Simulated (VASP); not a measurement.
# MgPd (Pm-3m) in VASP: further runs, part 2 of 2

VASP 6.6.1. Earlier steps stand in the parts before.

## 3. Relaxation of the atoms, r2SCAN

This run uses another cell than the first one, of 15.74 Å³/atom.

File POSCAR:

```
MgPd
1.0
    3.1576362400      0.0000000000      0.0000000000
    0.0000000000      3.1576362400      0.0000000000
    0.0000000000      0.0000000000      3.1576362400
Mg Pd
1 1
Direct
    0.0000000000      0.0000000000      0.0000000000
    0.5000000000      0.5000000000      0.5000000000
```

File INCAR.step1:

```
ALGO = Normal
EDIFF = 1E-4
ENCUT = 520
GGA = PE
ISMEAR = -1
LASPH = True
LCHARG = False
LREAL = False
LWAVE = True
NELM = 100
PREC = Accurate
SIGMA = 0.1
```

File INCAR.step2:

```
ALGO = Normal
EDIFF = 1E-6
EDIFFG = -0.01
ENCUT = 520
IBRION = 2
ISIF = 2
ISMEAR = -1
ISTART = 1
LASPH = True
LCHARG = False
LMIXTAU = True
LREAL = False
LWAVE = False
METAGGA = R2SCAN
NELM = 100
NSW = 50
PREC = Accurate
SIGMA = 0.1
```

File KPOINTS:

```
k-points
0
Gamma
  11 11 11
```

Potentials or basis: VASP PAW PBE potentials, release 64 (Mg, Pd).

The run is started by

```bash
$ cat potpaw_PBE.64/Mg/POTCAR potpaw_PBE.64/Pd/POTCAR > POTCAR
$ cp INCAR.step1 INCAR
$ mpirun -np 1 vasp_std > vasp.out
$ cp INCAR.step2 INCAR
$ mpirun -np 1 vasp_std > vasp.out
```

OUTCAR:

```text
EDIFF = 1E-6
   EDIFFG = -0.01
   ENCUT = 520
   IBRION = 2
   ISIF = 2
   ISMEAR = -1
   ISTART = 1
   LASPH = True
   LREAL = False
   METAGGA = R2SCAN
   NELM = 100
   NSW = 50
   PREC = Accurate

 ion  position               nearest neighbor table
   1  0.000  0.000  0.000-   2 2.73   2 2.73   2 2.73   2 2.73   2 2.73   2 2.73   2 2.73   2 2.73

   2  0.500  0.500  0.500-   1 2.73   1 2.73   1 2.73   1 2.73   1 2.73   1 2.73   1 2.73   1 2.73

  LATTYP: Found a simple cubic cell.
 ALAT       =     3.1576362400

  Lattice vectors:

 A1 = (   3.1576362400,   0.0000000000,   0.0000000000)
 A2 = (   0.0000000000,   3.1576362400,   0.0000000000)
 A3 = (   0.0000000000,   0.0000000000,   3.1576362400)

Analysis of symmetry for initial positions (statically):
=====================================================================
 Subroutine PRICEL returns:
 Original cell was already a primitive cell.

 Routine SETGRP: Setting up the symmetry group for a
 simple cubic supercell.

 Subroutine GETGRP returns: Found 48 space group operations
 (whereof 48 operations were pure point group operations)
 out of a pool of 48 trial point group operations.

The static configuration has the point symmetry O_h .

Analysis of symmetry for dynamics (positions and initial velocities):
=====================================================================
 Subroutine PRICEL returns:
 Original cell was already a primitive cell.

 Routine SETGRP: Setting up the symmetry group for a
 simple cubic supercell.

 Subroutine GETGRP returns: Found 48 space group operations
 (whereof 48 operations were pure point group operations)
 out of a pool of 48 trial point group operations.

The dynamic configuration has the point symmetry O_h .

 Subroutine INISYM returns: Found 48 space group operations
 (whereof 48 operations are pure point group operations),
 and found     1 'primitive' translations

----------------------------------------------------------------------------------------

                                     Primitive cell

  volume of cell :      31.4837

  direct lattice vectors                    reciprocal lattice vectors
     3.157636240  0.000000000  0.000000000     0.316692590  0.000000000  0.000000000
     0.000000000  3.157636240  0.000000000     0.000000000  0.316692590  0.000000000
     0.000000000  0.000000000  3.157636240     0.000000000  0.000000000  0.316692590

  length of vectors
     3.157636240  3.157636240  3.157636240     0.316692590  0.316692590  0.316692590

  position of ions in fractional coordinates (direct lattice)
     0.000000000  0.000000000  0.000000000
     0.500000000  0.500000000  0.500000000

  ion indices of the primitive-cell ions
   primitive index   ion index
                 1           1
                 2           2

----------------------------------------------------------------------------------------

 KPOINTS: k-points

Automatic generation of k-mesh.
 Grid dimensions read from file:
 generate k-points for:   11   11   11

 Generating k-lattice:

  Cartesian coordinates                     Fractional coordinates (reciprocal lattice)
     0.028790235  0.000000000  0.000000000     0.090909091  0.000000000  0.000000000
     0.000000000  0.028790235  0.000000000     0.000000000  0.090909091  0.000000000
     0.000000000  0.000000000  0.028790235     0.000000000  0.000000000  0.090909091

  Length of vectors
[... 38 lines left out ...]
   number of dos      NEDOS =    301   number of ions     NIONS =      2
   total plane-waves  NPLWV =  13824
   dimension x,y,z NGX =    24 NGY =   24 NGZ =   24
   dimension x,y,z NGXF=    48 NGYF=   48 NGZF=   48
   ions per type =               1   1
   NGX,Y,Z   is equivalent  to a cutoff of  12.64, 12.64, 12.64 a.u.
   NGXF,Y,Z  is equivalent  to a cutoff of  25.27, 25.27, 25.27 a.u.
 SYSTEM =  unknown system
   PREC   = accura    normal or accurate (medium, high low for compatibility)
   ISTART =      1    job   : 0-new  1-cont  2-samecut
   ICHARG =      0    charge: 1-file 2-atom 10-const
   ISPIN  =      1    spin polarized calculation?
   LNONCOLLINEAR =      F non collinear calculations
   LSORBIT =      F    spin-orbit coupling
   LASPH  =      T    aspherical Exc in radial PAW
   ENCUT  =  520.0 eV  38.22 Ry    6.18 a.u.   5.87  5.87  5.87*2*pi/ulx,y,z
   NELM   =    100;   NELMIN=  2; NELMDL=  0     # of ELM steps
   EDIFF  = 0.1E-05   stopping-criterion for ELM
   LREAL  =      F    real-space projection
   EDIFFG = -.1E-01   stopping-criterion for IOM
   NSW    =     50    number of steps for IOM
   IBRION =      2    ionic relax: 0-MD 1-quasi-New 2-CG
   NFREE  =      1    steps in history (QN), initial steepest desc. (CG)
   ISIF   =      2    stress and relaxation
   ISYM   =      2    0-nonsym 1-usesym 2-fastsym
   POTIM  = 0.5000    time-step for ionic-motion
   TEBEG  =    0.0;   TEEND  =   0.0 temperature during run
   PSTRESS=    0.0 pullay stress
   NELECT =      12.0000    total number of electrons
   NUPDOWN=      -1.0000    fix difference up-down
   EMIN   =  10.00;   EMAX   =-10.00  energy-range for DOS
   EFERMI =   0.00;   METHOD = LEGACY
   ISMEAR =    -1;   SIGMA  =   0.10  broadening in eV -4-tet -1-fermi 0-gaus
   EFERMI_NEDOS =   21; number of points for ismear=-14 and -15
   IALGO  =     38    algorithm
   IMIX   =      4    mixing-type and parameters
     AMIX     =   0.40;   BMIX     =  1.00
     AMIX_MAG =   1.60;   BMIX_MAG =  1.00
  volume/ion in A,a.u.               =      15.74       106.23
  Fermi-wavevector in a.u.,A,eV,Ry     =   1.186970  2.243048 19.169224  1.408898
  Thomas-Fermi vector in A             =   2.323132
   LORBIT       =      0    0 simple, 1 ext, 2 COOP (PROOUT), +10 PAW based schemes
   METAGGA = R2SCAN    functional components
   LHFCALC =     F    Hartree Fock is set to
   AEXX    =    0.0000 exact exchange contribution
   IVDW    =     0    specifies the selected vdW correction
   LEPSILON=     F    determine dielectric tensor
   LRPA    =     F    only Hartree local field effects (RPA)
 conjugate gradient relaxation of ions
 non-spin polarized calculation
  energy-cutoff  :      520.00
  volume of cell :       31.48
 maximum number of plane-waves:       872
 NGX is ok and might be reduce to    24
   NGX = 11   NGY = 11   NGZ = 11

 number of electron      12.0000002 magnetization

 Free energy of the ion-electron system (eV)
  ---------------------------------------------------
  ext. energy  EPLUGINS =         0.00000000
  ---------------------------------------------------
  free energy    TOTEN  =       -28.56891147 eV

  energy without entropy =      -28.53850399  energy(sigma->0) =      -28.55370773

 E-fermi :   6.7924     XC(G=0): -12.0759

 val. band max:        6.7471740802   @ k =   0.4545   0.1818   0.0909
 cond. band min:       6.8087842979   @ k =   0.4545   0.2727   0.0000
 fundamental gap:      0.0616102178
 Fermi energy:         6.7923535542

 k-point     1 :       0.0000    0.0000    0.0000
  band No.  band energies     occupation
      1      -1.2797      2.00000
      2       2.4750      2.00000
      3       2.4750      2.00000
      4       4.5352      2.00000
      5       4.5352      2.00000
      6       4.5352      2.00000
      7      14.2741      0.00000
      8      14.2741      0.00000
      9      14.2741      0.00000
     10      16.9757      0.00000
[... 287 lines left out ...]
 k-point    24 :       0.2727    0.0909    0.0909
  band No.  band energies     occupation
      1       0.2023      2.00000
      2       2.7985      2.00000
      3       2.9744      2.00000
      4       3.9602      2.00000
      5       4.0375      2.00000
      6       4.4494      2.00000
      7       9.4603      0.00000
      8      14.2410      0.00000
      9      14.9535      0.00000
     10      17.7765      0.00000

 [... further k-points ...]

------------------------ aborting loop because EDIFF is reached ----------------------------------------

  FORCE on cell =-STRESS in cart. coord.  units (eV):
  Direction    XX          YY          ZZ          XY          YZ          ZX
  --------------------------------------------------------------------------------------
  -------------------------------------------------------------------------------------
  Total       -0.0794364     -0.0794364     -0.0794364      0.0000000      0.0000000      0.0000000
  in kB       -4.0424436     -4.0424436     -4.0424436      0.0000000      0.0000000      0.0000000
  external PRESSURE =      -4.0424436 kB  Pullay stress =       0.0000000 kB

 VOLUME and BASIS-vectors are now :
 -----------------------------------------------------------------------------
  energy-cutoff  :      520.00
  volume of cell :       31.48
      direct lattice vectors                 reciprocal lattice vectors
     3.157636240  0.000000000  0.000000000     0.316692590  0.000000000  0.000000000
     0.000000000  3.157636240  0.000000000     0.000000000  0.316692590  0.000000000
     0.000000000  0.000000000  3.157636240     0.000000000  0.000000000  0.316692590

 POSITION                                       TOTAL-FORCE (eV/Angst)
 -----------------------------------------------------------------------------------
      0.00000      0.00000      0.00000         0.000000      0.000000      0.000000
      1.57882      1.57882      1.57882         0.000000      0.000000      0.000000
 -----------------------------------------------------------------------------------
    total drift:                                0.000000     -0.000000     -0.000000

  FREE ENERGIE OF THE ION-ELECTRON SYSTEM (eV)
  ---------------------------------------------------
  free  energy   TOTEN  =       -28.5689114658 eV

  energy  without entropy=      -28.5385039911  energy(sigma->0) =      -28.55370773

 reached required accuracy - stopping structural energy minimisation
```

OUTCAR.step1:

```text
EDIFF = 1E-4
   ENCUT = 520
   GGA = PE
   ISMEAR = -1
   LASPH = True
[... 534 lines left out ...]
      0.00000      0.00000      0.00000         0.000000      0.000000      0.000000
      1.57882      1.57882      1.57882         0.000000      0.000000      0.000000
 -----------------------------------------------------------------------------------
    total drift:                                0.000000     -0.000000     -0.000000

  FREE ENERGIE OF THE ION-ELECTRON SYSTEM (eV)
  ---------------------------------------------------
  free  energy   TOTEN  =        -8.1786067585 eV

  energy  without entropy=       -8.1480185814  energy(sigma->0) =       -8.16331267
```

Wall time 26 s (1 thread of Intel Xeon Platinum 8488C (Sapphire Rapids), shared host); peak memory 0.15 GiB.

What came out:

```
Free energy             : -28.5689 eV
Pressure after relaxing : -0.4 GPa
Band gap on the k mesh  : zero (bands 6 and 7 overlap by 2.92 eV)
```

Final structure:
```xyz
2
Lattice="3.1576 0.0000 0.0000 0.0000 3.1576 0.0000 0.0000 0.0000 3.1576" Properties=species:S:1:pos:R:3 pbc="T T T"
Mg    0.0000    0.0000    0.0000
Pd    1.5788    1.5788    1.5788
```

Levels at points of the mesh, in eV from the Fermi level:
| k point | band 4 | band 5 | band 6 | band 7 | band 8 | band 9 |
| --- | --- | --- | --- | --- | --- | --- |
| (0.00, 0.00, 0.00) | -2.26 | -2.26 | -2.26 | 7.48 | 7.48 | 7.48 |

Caveat: the relaxation stopped at its first step, so nothing moved; the PAW data sets were made with another functional, which shifts forces and pressure a little.

## 4. Relaxation of the atoms, r2SCAN

This run uses another cell than the first one, of 16.06 Å³/atom.

File POSCAR:

```
MgPd
1.0
    3.1785483500      0.0000000000      0.0000000000
    0.0000000000      3.1785483500      0.0000000000
    0.0000000000      0.0000000000      3.1785483500
Mg Pd
1 1
Direct
    0.0000000000      0.0000000000      0.0000000000
    0.5000000000      0.5000000000      0.5000000000
```

File INCAR.step1:

```
SYSTEM = MgPd
PREC = Accurate
ENCUT = 520
ISMEAR = -1
SIGMA = 0.1
LREAL = .False.
LASPH = .True.
NELM = 80
GGA = PE
ALGO = Normal
EDIFF = 1E-4
LWAVE = .True.
LCHARG = .False.
```

File INCAR.step2:

```
SYSTEM = MgPd
PREC = Accurate
ENCUT = 520
EDIFF = 1E-7
ISMEAR = -1
SIGMA = 0.1
LREAL = .False.
LASPH = .True.
NELM = 80
ALGO = Normal
ISIF = 2
LWAVE = .False.
LCHARG = .False.
METAGGA = R2SCAN
LMIXTAU = .True.
IBRION = 2
NSW = 50
EDIFFG = -0.01
ISTART = 1
```

File KPOINTS:

```
Automatic mesh
0
Gamma
  11 11 11
  0 0 0
```

The run is started by

```bash
$ cat potpaw_PBE.64/Mg/POTCAR potpaw_PBE.64/Pd/POTCAR > POTCAR
$ cp INCAR.step1 INCAR
$ mpirun -np 1 vasp_std > vasp.out
$ cp INCAR.step2 INCAR
$ mpirun -np 1 vasp_std > vasp.out
```

Wall time 32 s (1 thread of Intel Xeon Platinum 8488C (Sapphire Rapids), shared host); peak memory 0.15 GiB.

It converged, with:

- Free energy: -28.5636 eV
- Pressure after relaxing: -2.3 GPa
- Band gap on the k mesh: zero (bands 6 and 7 overlap by 2.93 eV)

Final structure:
```
Mg Pd
1.0
     3.17855    0.00000    0.00000
     0.00000    3.17855    0.00000
     0.00000    0.00000    3.17855
Mg Pd
1 1
Direct
  0.00000 0.00000 0.00000
  0.50000 0.50000 0.50000
```

Levels at points of the mesh, in eV from the Fermi level:
| k point | band 3 | band 4 | band 5 | band 6 | band 7 | band 8 | band 9 | band 10 |
| --- | --- | --- | --- | --- | --- | --- | --- | --- |
| (0.00, 0.00, 0.00) | -4.20 | -2.21 | -2.21 | -2.21 | 7.40 | 7.40 | 7.40 | 10.09 |

Caveat: the relaxation stopped at its first step, so nothing moved; the PAW data sets were made with another functional, which shifts forces and pressure a little.

## 5. Single point, r2SCAN

This run uses another cell than the first one, of 16.37 Å³/atom.

File POSCAR:

```
MgPd
1.0
    3.1991888600      0.0000000000      0.0000000000
    0.0000000000      3.1991888600      0.0000000000
    0.0000000000      0.0000000000      3.1991888600
Mg Pd
1 1
Direct
    0.0000000000      0.0000000000      0.0000000000
    0.5000000000      0.5000000000      0.5000000000
```

File INCAR.step1:

```
ALGO     = Normal         # electronic algorithm
EDIFF    = 1E-5           # SCF threshold, eV
ENCUT    = 920            # plane-wave cutoff, eV
GGA      = PE             # functional
GGA_COMPAT= False        
ISMEAR   = -1             # smearing method
LASPH    = True           # aspherical terms in the spheres
LCHARG   = False          # write CHGCAR
LREAL    = False          # projectors in reciprocal space
LWAVE    = True           # write WAVECAR
NBANDS   = 21             # bands
NELM     = 120            # most SCF steps
PREC     = Accurate       # precision mode
SIGMA    = 0.1            # smearing width, eV
```

File INCAR.step2:

```
ALGO     = Normal         # electronic algorithm
EDIFF    = 1E-6           # SCF threshold, eV
ENCUT    = 920            # plane-wave cutoff, eV
GGA_COMPAT= False        
ISIF     = 2              # what is computed and relaxed
ISMEAR   = -1             # smearing method
ISTART   = 1            
LASPH    = True           # aspherical terms in the spheres
LCHARG   = False          # write CHGCAR
LMIXTAU  = True         
LREAL    = False          # projectors in reciprocal space
LWAVE    = False          # write WAVECAR
METAGGA  = R2SCAN         # meta-GGA
NBANDS   = 21             # bands
NELM     = 120            # most SCF steps
PREC     = Accurate       # precision mode
SIGMA    = 0.1            # smearing width, eV
```

File KPOINTS:

```
k-points
0
Gamma
  11 11 11
```

Potentials or basis: VASP PAW PBE potentials, release 64 (Mg_sv, Pd_sv_GW).

The run is started by

```bash
$ cat potpaw_PBE.64/Mg_sv/POTCAR potpaw_PBE.64/Pd_sv_GW/POTCAR > POTCAR
$ cp INCAR.step1 INCAR
$ mpirun -np 1 vasp_std > vasp.out
$ cp INCAR.step2 INCAR
$ mpirun -np 1 vasp_std > vasp.out
```

Wall time 3.7 min (1 thread of AMD EPYC 7R13 (Zen 3), shared host); peak memory 0.24 GiB.

It converged, with:

```
Free energy            : -27.0949 eV
Pressure               : -3.8 GPa
Band gap on the k mesh : zero (bands 14 and 15 overlap by 2.95 eV)
```

Levels at points of the mesh, in eV from the Fermi level:
| k point | band 10 | band 11 | band 12 | band 13 | band 14 | band 15 | band 16 | band 17 | band 18 | band 19 |
| --- | --- | --- | --- | --- | --- | --- | --- | --- | --- | --- |
| (0.00, 0.00, 0.00) | -4.10 | -4.10 | -2.18 | -2.18 | -2.18 | 7.34 | 7.34 | 7.34 | 10.00 | 10.00 |

Caveat: the cell stands under tension; the PAW data sets were made with another functional, which shifts forces and pressure a little.

## 6. The runs side by side

| task | potentials or basis | cell | cutoff (eV) | gap on the mesh (eV) | pressure (GPa) |
| --- | --- | --- | --- | --- | --- |
| relaxation of the atoms | VASP PAW PBE potentials, release 64 (Mg, Pd) | atoms relaxed from a = 3.136 Å, 2 atoms | 520 | none | 1.8 |
| relaxation of the atoms | VASP PAW PBE potentials, release 64 (Mg, Pd) | atoms relaxed from a = 3.158 Å, 2 atoms | 520 | none | -0.4 |
| relaxation of the atoms | VASP PAW PBE potentials, release 64 (Mg, Pd) | atoms relaxed from a = 3.179 Å, 2 atoms | 520 | none | -2.3 |
| single point | VASP PAW PBE potentials, release 64 (Mg_sv, Pd_sv_GW) | a = 3.199 Å, 2 atoms | 920 | none | -3.8 |

Alike in all rows: level r2SCAN; no spin polarisation; k mesh 11 × 11 × 11; smearing fermi-dirac 0.1 eV.

Caveats: the PAW data sets were made with another functional, which shifts forces and pressure a little; the relaxation stopped at its first step, so nothing moved (at least some runs); the cell stands under tension (at least some runs).

Total energies depend on the potentials used, so only differences within one code and one set of settings carry meaning.

The gap in the log of VASP goes by the Fermi energy; the results here count the filled bands.